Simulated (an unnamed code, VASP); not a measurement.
# H2C4SCl2O2 (C2/c) in two plane-wave programs, part 2 of 2

Aim: how closely do two programs agree when they are given the same cell, functional and k mesh? Of the first pair: The structure shown is the start of the unnamed-code relaxation below; VASP solves that cell, so the two are compared at the walk's first step.

VASP 6.6.1 and the unnamed code.

So far. Step 3 (VASP: single point, PBE with D3(BJ), start cell, pair 1): The run ends at a pressure of -0.45 GPa, with forces up to 0.57 eV/Å.

## (6) VASP: single point, PBE with D3(BJ), relaxed atoms in a fixed cell, pair 2

Level of this step: PBE with D3(BJ); plane waves and PAW (H, C, S, Cl, O) (VASP).

The same cell, functional and mesh now go to VASP, with its own data sets.

INCAR reads:

```
SYSTEM = H2C4SCl2O2
PREC = Accurate
ENCUT = 600
EDIFF = 1E-06
NELM = 120
ISMEAR = 0
SIGMA = 0.01
LREAL = Auto
ALGO = Normal
GGA = PE
IVDW = 12
NBANDS = 528
LORBIT = 11
LWAVE = .FALSE.
LCHARG = .FALSE.
ISIF = 2
LASPH = .TRUE.
GGA_COMPAT = .FALSE.
EFERMI = MIDGAP
NCORE = 4
```

POSCAR reads:

```
H2C4SCl2O2
1.0
   15.3946200000      0.1546600000     -0.1144300000
    0.1034500000     10.2955300000      0.0008500000
   -0.2170200000     -0.0007700000     17.0581200000
H C S Cl O
32 64 16 32 32
Direct
    0.3225300000      0.3310300000      0.0850400000
    0.1756000000      0.3345900000      0.1617900000
    0.0724800000      0.8310100000      0.0850200000
    0.4254800000      0.8346300000      0.1618600000
    0.1776300000      0.6690800000      0.4149500000
    0.3245500000      0.6654600000      0.3381900000
    0.4276400000      0.1690100000      0.4149200000
    0.0745600000      0.1653800000      0.3382100000
    0.3224400000      0.3309500000      0.5850600000
    0.1755200000      0.3346200000      0.6618100000
    0.0724700000      0.8310400000      0.5850100000
    0.4255200000      0.8346600000      0.6618400000
    0.1775900000      0.6690200000      0.9149300000
    0.3245200000      0.6654400000      0.8381900000
    0.4276600000      0.1690700000      0.9149000000
    0.0745800000      0.1654400000      0.8382200000
    0.8224600000      0.3310300000      0.0850700000
    0.6755500000      0.3346400000      0.1618500000
    0.5723900000      0.8309100000      0.0851000000
    0.9255500000      0.8346000000      0.1617700000
    0.6776300000      0.6690400000      0.4149200000
    0.8245400000      0.6654100000      0.3381500000
    0.9276400000      0.1690100000      0.4149700000
    0.5745600000      0.1653800000      0.3381600000
    0.8224200000      0.3309700000      0.5850700000
    0.6755100000      0.3346300000      0.6618400000
    0.5724500000      0.8310100000      0.5851000000
    0.9255600000      0.8346200000      0.6617900000
    0.6775900000      0.6689900000      0.9149400000
    0.8245000000      0.6654000000      0.8381600000
[... 140 atom lines left out ...]
    0.9582300000      0.2371500000      0.5619600000
    0.5417800000      0.2332100000      0.6891600000
    0.7918600000      0.2629100000      0.9380700000
    0.7083400000      0.2667800000      0.8109000000
    0.5418600000      0.7629300000      0.9380400000
    0.9582800000      0.7669000000      0.8108800000
```

KPOINTS reads:

```
Automatic mesh
0
Gamma
1 1 1
0 0 0
```

PAW data sets: H, C, S, Cl and O (PBE family, release 64).

Command:

```sh
$ mpirun -np 16 vasp_gam
```

Numbers of over 12 decimals in the logs are rounded to 6 here.

The log of the run:

```text
[... set-up lines as in an earlier step ...]
 entering main loop
       N       E                     dE             d eps       ncg     rms          rms(c)
DAV:   1     0.885186488942E+04    0.88519E+04   -0.45286E+05  1056   0.160E+03
DAV:   2     0.717620123409E+02   -0.87801E+04   -0.83832E+04  1600   0.344E+02
DAV:   3    -0.108199725432E+04   -0.11538E+04   -0.11399E+04  1240   0.135E+02
DAV:   4    -0.111954923925E+04   -0.37552E+02   -0.37285E+02  1288   0.255E+01
[...]
DAV:  16    -0.101021430385E+04   -0.35018E-05   -0.45922E-06  1168   0.352E-03    0.929E-03
DAV:  17    -0.101021430696E+04   -0.31070E-05   -0.26586E-06   904   0.255E-03    0.224E-03
DAV:  18    -0.101021430704E+04   -0.82422E-07   -0.59748E-07   664   0.137E-03
   1 F= -.10288405E+04 E0= -.10288405E+04  d E =0.000000E+00
```

Parts of OUTCAR (step 6):

```text
  FREE ENERGIE OF THE ION-ELECTRON SYSTEM (eV)
  ---------------------------------------------------
  free  energy   TOTEN  =     -1028.8404684345 eV

  energy  without entropy=    -1028.8404684345  energy(sigma->0) =    -1028.84046843
```

The run ends at a pressure of -0.56 GPa, with forces up to 0.24 eV/Å.

## (7) Differences

What differs besides the data sets and the points named for the pairs above, as far as they apply: the cutoff is 420 eV in the unnamed code and 600 eV in VASP (PREC = Accurate, projectors in real space). Total energies have different zeros and are not compared.

The two programs side by side:

| quantity | unnamed code | VASP | difference |
| --- | --- | --- | --- |
| pressure (GPa) | 0.00 | -0.56 | +0.56 |
| gap on the k mesh (eV) | 2.205 | 2.211 | -0.006 |

Forces on 10 of the 176 atoms, those with the largest forces and the largest differences (eV/Å; atoms numbered as in POSCAR):

| atom | unnamed code x, y, z | VASP x, y, z |
| --- | --- | --- |
| O147 | -0.005, 0.001, 0.012 | 0.095, -0.109, 0.189 |
| O149 | 0.005, -0.001, -0.012 | -0.098, 0.112, -0.188 |
| O154 | -0.003, -0.002, 0.013 | -0.110, -0.110, -0.166 |
| O155 | -0.005, 0.001, 0.012 | 0.094, -0.108, 0.187 |
| O158 | 0.003, 0.002, -0.013 | 0.109, 0.110, 0.166 |
| O161 | -0.005, 0.001, 0.012 | 0.097, -0.110, 0.187 |
| O165 | 0.005, -0.001, -0.012 | -0.097, 0.111, -0.188 |
| O167 | 0.005, -0.001, -0.011 | -0.093, 0.108, -0.185 |
| O170 | -0.003, -0.002, 0.013 | -0.110, -0.111, -0.167 |
| O171 | -0.005, 0.001, 0.012 | 0.095, -0.109, 0.189 |

The forces differ by 88 meV/Å r.m.s., where the r.m.s. force is 0.013 eV/Å in the unnamed code and 0.089 eV/Å in VASP: the atoms lie near their places of rest in the unnamed code, so a percentage would say little (all taken over all components). A gap on the mesh is an upper bound, since the band edges may lie between its points.

## (8) the unnamed code: relaxation, PBE with D3(BJ)

This run makes the geometry at which the two programs are then compared. The cell compared in this pair holds 2784.48 Å³, against 2703.11 Å³ for the pair before.

The structure compared here is the end of the unnamed-code relaxation.

input.yaml reads:

```yaml
crystal:
  lattice:
    - [15.54704, 0.00072, -0.11556]
    - [0.00049, 10.39747, 0.00086]
    - [-0.21918, 0.00141, 17.22702]
  atoms:
    - { symbol: H, position: [0.32381, 0.33348, 0.08648] }
    - { symbol: H, position: [0.17695, 0.33319, 0.16335] }
    - { symbol: H, position: [0.07374, 0.8336, 0.08646] }
    - { symbol: H, position: [0.42629, 0.8335, 0.16348] }
    - { symbol: H, position: [0.17655, 0.66672, 0.41343] }
    - { symbol: H, position: [0.32346, 0.66679, 0.33663] }
    - { symbol: H, position: [0.42665, 0.16665, 0.41343] }
    - { symbol: H, position: [0.07352, 0.16652, 0.33656] }
    - { symbol: C, position: [0.07237, 0.0415, 0.0877] }
    - { symbol: C, position: [0.42778, 0.04139, 0.16226] }
    - { symbol: C, position: [0.32238, 0.54137, 0.08771] }
    - { symbol: C, position: [0.17801, 0.5411, 0.16211] }
    - { symbol: C, position: [0.4279, 0.95875, 0.41222] }
    - { symbol: C, position: [0.07224, 0.95861, 0.33777] }
    - { symbol: C, position: [0.17787, 0.45883, 0.41227] }
    - { symbol: C, position: [0.32224, 0.45888, 0.33785] }
    - { symbol: C, position: [0.04133, 0.92267, 0.10369] }
    - { symbol: C, position: [0.45874, 0.92253, 0.14625] }
    - { symbol: C, position: [0.29139, 0.42252, 0.10373] }
    - { symbol: C, position: [0.20921, 0.42237, 0.14611] }
    - { symbol: C, position: [0.459, 0.07753, 0.3962] }
    - { symbol: C, position: [0.04116, 0.07741, 0.35378] }
    - { symbol: C, position: [0.20894, 0.57763, 0.39623] }
    - { symbol: C, position: [0.29112, 0.57766, 0.35386] }
    - { symbol: S, position: [0.2501, 0.66341, 0.12491] }
    - { symbol: S, position: [0.00015, 0.16359, 0.12495] }
    - { symbol: S, position: [0.25009, 0.33667, 0.37508] }
    - { symbol: S, position: [3.0e-05, 0.83644, 0.37495] }
    - { symbol: Cl, position: [0.16294, 0.08929, 0.04099] }
    - { symbol: Cl, position: [0.33728, 0.0893, 0.20903] }
[... 140 atom lines left out ...]
    - { symbol: O, position: [0.95828, 0.23588, 0.56138] }
    - { symbol: O, position: [0.54174, 0.23583, 0.68869] }
    - { symbol: O, position: [0.79175, 0.26404, 0.93869] }
    - { symbol: O, position: [0.70845, 0.26404, 0.8114] }
    - { symbol: O, position: [0.5417, 0.76411, 0.93863] }
    - { symbol: O, position: [0.9583, 0.76428, 0.81139] }
kpoints:
  mp_grid: { grid: [1, 1, 1] }
hamiltonian:
  xc: pbe
  dispersion: d3bj
scf:
  occupations: { method: fixed }
output:
  forces: true
  eigenvalues: true
  stress: true
relax:
  f_tol: 0.05
  max_steps: 70
```

Command:

```sh
$ dft run input.yaml --threads 4 --pin off --max-ram 8192MiB --backend cpu --events-out ev --progress --plain --runs-dir out
```

The log of the run:

```text
[...]
Crystal: 176 atoms, lattice volume = 2784.482 Å³
Basis set: ecut = 420 eV, 54479 PW (Γ), exchange–correlation on 216×144×240 points (8 copies of the dense FFT grid, shifted against one another)
Bands: 576, of which v1, the nominal top of the filled ones, is band 400 counted from 1 (399 counted from 0)
Symmetry: 1 space group operations
[...]
k-points: 1
[...]
- { symbol: S, position: [0.749978, 0.338007, 0.874845] }
    - { symbol: S, position: [0.500011, 0.838003, 0.874917] }
[...]
- { symbol: Cl, position: [0.839033, 0.911929, 0.958494] }
    - { symbol: Cl, position: [0.661084, 0.911854, 0.791550] }
    - { symbol: Cl, position: [0.588920, 0.411858, 0.958227] }
    - { symbol: Cl, position: [0.911017, 0.411959, 0.791462] }
[...]
- { symbol: O, position: [0.791526, 0.266422, 0.937744] }
    - { symbol: O, position: [0.708446, 0.266464, 0.811939] }
    - { symbol: O, position: [0.541553, 0.766397, 0.937811] }
    - { symbol: O, position: [0.958483, 0.766490, 0.812194] }
```

It took 3.6 min on 4 threads of Arm Neoverse V2, shared host; peak memory 4.1 GiB.

## (9) VASP: single point, PBE with D3(BJ), relaxed atoms in a fixed cell, pair 3

The same cell, functional and mesh now go to VASP, with its own data sets.

INCAR is that of step 6.

POSCAR reads:

```
H2C4SCl2O2
1.0
   15.5470400000      0.0007200000     -0.1155600000
    0.0004900000     10.3974700000      0.0008600000
   -0.2191800000      0.0014100000     17.2270200000
H C S Cl O
32 64 16 32 32
Direct
    0.3228000000      0.3348900000      0.0868600000
    0.1774500000      0.3347900000      0.1630400000
    0.0727400000      0.8349500000      0.0867800000
    0.4273000000      0.8349100000      0.1631900000
    0.1773800000      0.6651500000      0.4131300000
    0.3227400000      0.6651800000      0.3369500000
    0.4273800000      0.1651600000      0.4130500000
    0.0727800000      0.1651200000      0.3369900000
    0.3226600000      0.3348600000      0.5868900000
    0.1773000000      0.3349100000      0.6630500000
    0.0726800000      0.8349200000      0.5867600000
    0.4273300000      0.8349100000      0.6631600000
    0.1773400000      0.6651700000      0.9131100000
    0.3227000000      0.6652100000      0.8369400000
    0.4273900000      0.1651800000      0.9130100000
    0.0727700000      0.1651600000      0.8370100000
    0.8227500000      0.3348700000      0.0870500000
    0.6774000000      0.3348900000      0.1632400000
    0.5726500000      0.8347800000      0.0870000000
    0.9273900000      0.8348900000      0.1629700000
    0.6773400000      0.6651400000      0.4129500000
    0.8226600000      0.6651300000      0.3367300000
    0.9274400000      0.1651600000      0.4131900000
    0.5727300000      0.1651400000      0.3368600000
    0.8227100000      0.3348600000      0.5870400000
    0.6773700000      0.3349100000      0.6632500000
    0.5726900000      0.8348400000      0.5869800000
    0.9273300000      0.8348800000      0.6629600000
    0.6772800000      0.6651400000      0.9129700000
    0.8226300000      0.6651800000      0.8367800000
[... 140 atom lines left out ...]
    0.9584300000      0.2336500000      0.5620100000
    0.5416500000      0.2335500000      0.6879900000
    0.7915300000      0.2664200000      0.9377400000
    0.7084500000      0.2664600000      0.8119400000
    0.5415500000      0.7664000000      0.9378100000
    0.9584800000      0.7664900000      0.8121900000
```

KPOINTS is that of step 6.

Command:

```sh
$ mpirun -np 16 vasp_gam
```

The log of the run:

```text
[... set-up lines as in an earlier step ...]
 entering main loop
       N       E                     dE             d eps       ncg     rms          rms(c)
DAV:   1     0.887251598346E+04    0.88725E+04   -0.45026E+05  1056   0.159E+03
DAV:   2     0.914031044937E+02   -0.87811E+04   -0.83795E+04  1608   0.342E+02
DAV:   3    -0.108150198527E+04   -0.11729E+04   -0.11587E+04  1240   0.136E+02
DAV:   4    -0.112004290689E+04   -0.38541E+02   -0.38295E+02  1288   0.258E+01
[...]
DAV:  16    -0.101075452980E+04   -0.35159E-05   -0.51700E-06  1192   0.360E-03    0.950E-03
DAV:  17    -0.101075453285E+04   -0.30494E-05   -0.26722E-06   896   0.257E-03    0.196E-03
DAV:  18    -0.101075453297E+04   -0.12365E-06   -0.57230E-07   624   0.133E-03
   1 F= -.10287861E+04 E0= -.10287861E+04  d E =0.000000E+00
```

OUTCAR, selected parts (step 9):

```text
  FREE ENERGIE OF THE ION-ELECTRON SYSTEM (eV)
  ---------------------------------------------------
  free  energy   TOTEN  =     -1028.7861150551 eV

  energy  without entropy=    -1028.7861150551  energy(sigma->0) =    -1028.78611506
```

The run ends at a pressure of -0.80 GPa, with forces up to 0.24 eV/Å.

## (10) Comparison

The two programs side by side:

| quantity | unnamed code | VASP | difference |
| --- | --- | --- | --- |
| pressure (GPa) | -0.26 | -0.80 | +0.54 |
| gap on the k mesh (eV) | 2.237 | 2.243 | -0.006 |

Forces on 7 of the 176 atoms, those with the largest forces and the largest differences (eV/Å; atoms numbered as in POSCAR):

| atom | unnamed code x, y, z | VASP x, y, z |
| --- | --- | --- |
| O147 | 0.001, -0.006, 0.005 | 0.103, -0.114, 0.180 |
| O153 | 0.001, -0.006, 0.005 | 0.104, -0.114, 0.181 |
| O160 | 0.001, 0.005, 0.005 | 0.103, 0.112, 0.181 |
| O165 | -0.001, 0.007, -0.005 | -0.105, 0.116, -0.180 |
| O169 | 0.001, -0.007, 0.005 | 0.104, -0.115, 0.179 |
| O173 | -0.001, 0.007, -0.005 | -0.105, 0.116, -0.179 |
| O176 | 0.002, 0.007, 0.005 | 0.105, 0.116, 0.183 |

The forces differ by 87 meV/Å r.m.s., where the r.m.s. force is 0.004 eV/Å in the unnamed code and 0.087 eV/Å in VASP: the atoms lie near their places of rest in the unnamed code, so a percentage would say little (all taken over all components). A gap on the mesh is an upper bound, since the band edges may lie between its points.

## (11) Summary of results

* r.m.s. force difference (single point, PBE with D3(BJ), start cell, pair 1): 37 % of the r.m.s. force
* r.m.s. force difference (single point, PBE with D3(BJ), relaxed atoms in a fixed cell, pair 2): 88 meV/Å
* difference in pressure (single point, PBE with D3(BJ), relaxed atoms in a fixed cell, pair 2): 0.56 GPa
* r.m.s. force difference (single point, PBE with D3(BJ), relaxed atoms in a fixed cell, pair 3): 87 meV/Å
* difference in pressure (single point, PBE with D3(BJ), relaxed atoms in a fixed cell, pair 3): 0.54 GPa

The r.m.s. force difference is 37 % of the r.m.s. force (single point, PBE with D3(BJ), start cell, pair 1), beyond the 3 % picked in this series as the mark of a large difference. What causes the difference of the single point, PBE with D3(BJ), start cell, pair 1 pair stays open here. What causes the difference of the single point, PBE with D3(BJ), relaxed atoms in a fixed cell, pair 2 pair stays open here. What causes the difference of the single point, PBE with D3(BJ), relaxed atoms in a fixed cell, pair 3 pair stays open here. 1 further pair of this series is not shown here. How closely two codes agree says nothing of how well the functional describes the real material.

[Lines on the potential files, build, host, timing and source positions are cut from VASP's logs without a mark.]

[Logs are printed without paths, hosts, clocks, repeated set-up lines and the standing remarks that a program may print on its own settings, such as how far it seeks lower states.]

[Hosts, paths, dates, database ids (printed as entryN), source tags and the programs' standing remarks are cut or masked in the printed files.]

[VASP runs that did not converge can be left out without a line of their own.]
